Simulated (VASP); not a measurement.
The system is LiMg3.

```
Li Mg
1.0
     4.41107    0.00000    0.00000
     0.00000    4.41107    0.00000
     0.00000    0.00000    8.82214
Li Mg
2 6
Direct
  0.00226 0.01027 0.99639
  0.00226 0.01027 0.49639
  0.50226 0.51027 0.99639
  0.50226 0.51027 0.49639
  0.50226 0.01027 0.24639
  0.50226 0.01027 0.74639
  0.00226 0.51027 0.24639
  0.98416 0.42810 0.77524
```

The cell comes from a database or a generator and needn't be the stable form of this composition.

The cell isn't the ideal one: atom 8 moved 0.45 Å.

* Program: VASP 6.6.1
* Task: relaxation of cell and atoms
* Functional: PBE
* Potentials or basis: VASP PAW PBE potentials, release 64 (Li_sv, Mg)
* Cutoff: 600 eV
* k mesh: 6 × 6 × 3
* Occupations: methfessel-paxton, width 0.1 eV
* Spin: no spin polarisation

At the start: pressure 1.1 GPa; volume 21.46 Å³/atom.

Task: How do energy, volume and symmetry change on relaxing?

Result: Over 13 steps the energy falls by 35.8 meV/atom and the volume is 21.81 Å³/atom (+1.7 %); space group Pm-3m (No. 221, to 0.05 Å).

The path:
```csv
step,energy change (eV),largest force (eV/Å),pressure (GPa),volume (Å³)
1,0.0000,1.2876,1.08,171.66
2,-0.1115,0.9575,0.22,175.26
3,-0.1936,0.4821,-1.05,181.98
4,-0.2388,0.3594,-0.47,177.90
5,-0.2602,0.1835,0.38,172.77
6,-0.2719,0.1582,0.22,173.56
7,-0.2803,0.1374,-0.04,174.95
8,-0.2838,0.0766,-0.01,174.76
9,-0.2850,0.0398,0.02,174.57
10,-0.2859,0.0282,0.00,174.68
11,-0.2861,0.0269,-0.02,174.76
12,-0.2864,0.0157,0.01,174.60
13,-0.2865,0.0092,0.03,174.49
```

Final structure:
```yaml
crystal:
  lattice:
    - [4.43648, 0.00016, 0.00012]
    - [0.00025, 4.43507, 0.00023]
    - [0.00020, 0.00046, 8.86812]
  atoms:
    - { symbol: Li, position: [0.99991, 0.99996, 0.99997] }
    - { symbol: Li, position: [0.00006, 0.99996, 0.50002] }
    - { symbol: Mg, position: [0.49997, 0.49983, 0.99999] }
    - { symbol: Mg, position: [0.49992, 0.50054, 0.50013] }
    - { symbol: Mg, position: [0.50009, 0.00003, 0.24989] }
    - { symbol: Mg, position: [0.49989, 0.99964, 0.75002] }
    - { symbol: Mg, position: [0.00016, 0.50062, 0.25012] }
    - { symbol: Mg, position: [0.99999, 0.49943, 0.74986] }
```

Caveat: the cutoff is under 1.25 times the usual one of these potentials, so pressure, stress and relaxed cells hold a basis-set (Pulay) error.

Time and hardware: the PBE cell relaxation behind this (8 atoms in its input) took 12 min on one MPI rank of Intel Xeon Platinum 8488C (Sapphire Rapids). Command: `mpirun -np 1 vasp_std > vasp.out`. The host was shared with other jobs.
